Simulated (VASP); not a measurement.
MgTi:

```
Ti Mg
1.0
     6.13823    0.00000    0.00000
    -3.06912    5.31586    0.00000
     0.00000    0.00000    4.83678
Ti Mg
4 4
Direct
  0.14869 0.85131 0.50000
  0.14869 0.29738 0.50000
  0.70262 0.85131 0.50000
  0.00000 0.00000 0.00000
  0.66667 0.33333 0.50000
  0.49379 0.98758 0.00000
  0.49379 0.50621 0.00000
  0.01242 0.50621 0.00000
```

The cell comes from a database or a generator and needn't be the stable form of this composition.

* Program: VASP 6.6.1
* Task: single point
* Functional: PBE
* Potentials or basis: VASP PAW PBE potentials, release 64 (Ti_sv, Mg)
* Cutoff: 520 eV
* k mesh: 5 × 5 × 6
* Occupations: fermi-dirac, width 0.05 eV
* Spin: no spin polarisation

On this cell: pressure -0.5 GPa; largest force 0.092 eV/Å; band gap on the k mesh none (metal or under the smearing width).

The same run follows on a disturbed copy (atoms moved at random, drawn with an rms of 0.05 Å):

```xyz
8
Lattice="6.1382 0.0000 0.0000 -3.0691 5.3159 0.0000 0.0000 0.0000 4.8368" Properties=species:S:1:pos:R:3 pbc="T T T"
Ti   -1.7054    4.5452    2.4352
Ti   -0.0217    1.5588    2.3956
Ti    1.6667    4.5526    2.4287
Ti   -0.0681   -0.0160   -0.0081
Mg    3.0937    1.7747    2.4061
Mg    0.0674    5.2410   -0.0299
Mg    1.4670    2.6571   -0.0478
Mg   -1.4842    2.6776    0.0075
```

Q: What does the disturbed cell give?

A: The energy (extrapolated to zero smearing) moves by +6.2 meV/atom; pressure -0.3 GPa; largest force 0.525 eV/Å; band gap on the k mesh none (metal or under the smearing width).

Forces in eV/Å, atoms in the order of the input:
```
Ti  -0.080  0.030 -0.104
Ti   0.051  0.013  0.061
Ti   0.168 -0.236 -0.180
Ti   0.504 -0.012  0.030
Mg  -0.173  0.065 -0.045
Mg  -0.501  0.032  0.155
Mg   0.027 -0.045  0.141
Mg   0.004  0.154 -0.059
```

Stress tensor (GPa, compression positive):
```
 0.15 -0.11 -0.03
-0.11 -0.28 -0.04
-0.03 -0.04 -0.89
```

Cost: of two timed runs behind this (PBE single point; inputs of 8 atoms), the shorter took 70 s of wall time and the longer 4.9 min, on one MPI rank of Intel Xeon 6975P-C (Granite Rapids). Launch command: `mpirun -np 1 vasp_std > vasp.out`. The hosts were shared, so the times are rough.
